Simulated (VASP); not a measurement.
**ZnPt: equation of state with PBE**

Crystal: ZnPt.

```
Pt Zn
1.0
     2.86400    0.00000    0.00000
     0.00000    2.86400    0.00000
     0.00000    0.00000    3.51000
Pt Zn
1 1
Cartesian
  0.0000 0.0000 0.0000
  1.4320 1.4320 1.7550
```

```json
{"Program": "VASP 6.6.1", "Task": "equation of state", "Functional": "PBE", "Potentials or basis": "VASP PAW PBE potentials, release 64 (Pt, Zn)", "Cutoff": "520 eV", "k mesh": "9 × 9 × 8", "Occupations": "fermi-dirac, width 0.05 eV", "Spin": "no spin polarisation", "Further INCAR settings": "ALGO = Normal; EDIFF = 1e-07; NBANDS = 18"}
```

The equilibrium volume is 14.63 Å³/atom, the bulk modulus at fixed shape and positions is 175 GPa and the pressure derivative of the bulk modulus is 5.3.

Energy against volume, from the lowest point:
| volume (Å³/atom) | energy (meV/atom) |
| --- | --- |
| 13.532 | 52.92 |
| 13.820 | 27.53 |
| 14.107 | 10.91 |
| 14.395 | 2.03 |
| 14.683 | 0.00 |
| 14.971 | 4.02 |
| 15.259 | 13.39 |

All runs of the series together: 2.6 min on 1 thread of Intel(R) Xeon(R) Platinum 8559C (Emerald Rapids), on a shared host.

Caveat: the cell was scaled at fixed shape and fractional positions, which overstates the stiffness of a crystal with free parameters, most of all of layers and chains. Spin-orbit coupling is left out, which matters for the levels of Pt.
